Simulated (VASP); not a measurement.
## GaCl6 (a cell with a defect): single point with PBE

The system is GaCl6 (a cell with a defect).

```
CELL_PARAMETERS angstrom
0.00000 6.79849 0.00000
5.92475 -3.39925 0.00000
-1.84569 3.39925 -5.67871
ATOMIC_POSITIONS crystal
Cl 0.94607 0.24093 0.95208
Cl 0.47572 0.42891 0.05134
Cl 0.30933 0.97112 0.29668
Cl 0.52863 0.71546 0.63017
Cl 0.91483 0.40151 0.48377
Cl 0.73239 0.05034 0.52175
Ga 0.57321 0.19604 0.08352
```

```json
{"Program": "VASP 6.6.1", "Task": "single point", "Functional": "PBE", "Potentials or basis": "VASP PAW PBE potentials, release 64 (Cl, Ga_d)", "Cutoff": "520 eV", "k mesh": "3 × 3 × 3", "Occupations": "fermi-dirac, width 0.1 eV", "Spin": "no spin polarisation"}
```

```
Pressure               : 0.7 GPa
Largest force          : 0.083 eV/Å
Band gap on the k mesh : none (metal or under the smearing width)
```

Forces on the atoms (eV/Å):
```
Cl  -0.008 -0.018  0.019
Cl  -0.039  0.051 -0.007
Cl   0.062  0.009  0.054
Cl   0.014 -0.002 -0.015
Cl   0.047  0.000  0.003
Cl  -0.052 -0.007 -0.012
Ga  -0.026 -0.033 -0.041
```

Stress tensor (GPa, compression positive):
```
 0.06  0.07  0.19
 0.07  0.84 -0.34
 0.19 -0.34  1.30
```

Levels at points of the mesh, in eV from the Fermi level:
```tsv
k point	band 26	band 27	band 28	band 29	band 30	band 31
(0.00, 0.00, 0.00)	-0.64	-0.14	0.07	3.10	3.68	5.49
```

It took 4.8 min on 1 thread of AMD EPYC 7R43 64-Core Processor (Zen 3), on a shared host, peak memory 0.36 GiB.

Caveat: the k mesh is coarse (spacing up to 0.38 Å⁻¹), so the values aren't converged; an odd number of electrons without spin polarisation forces a metal; a magnetic or distorted state may lie lower.
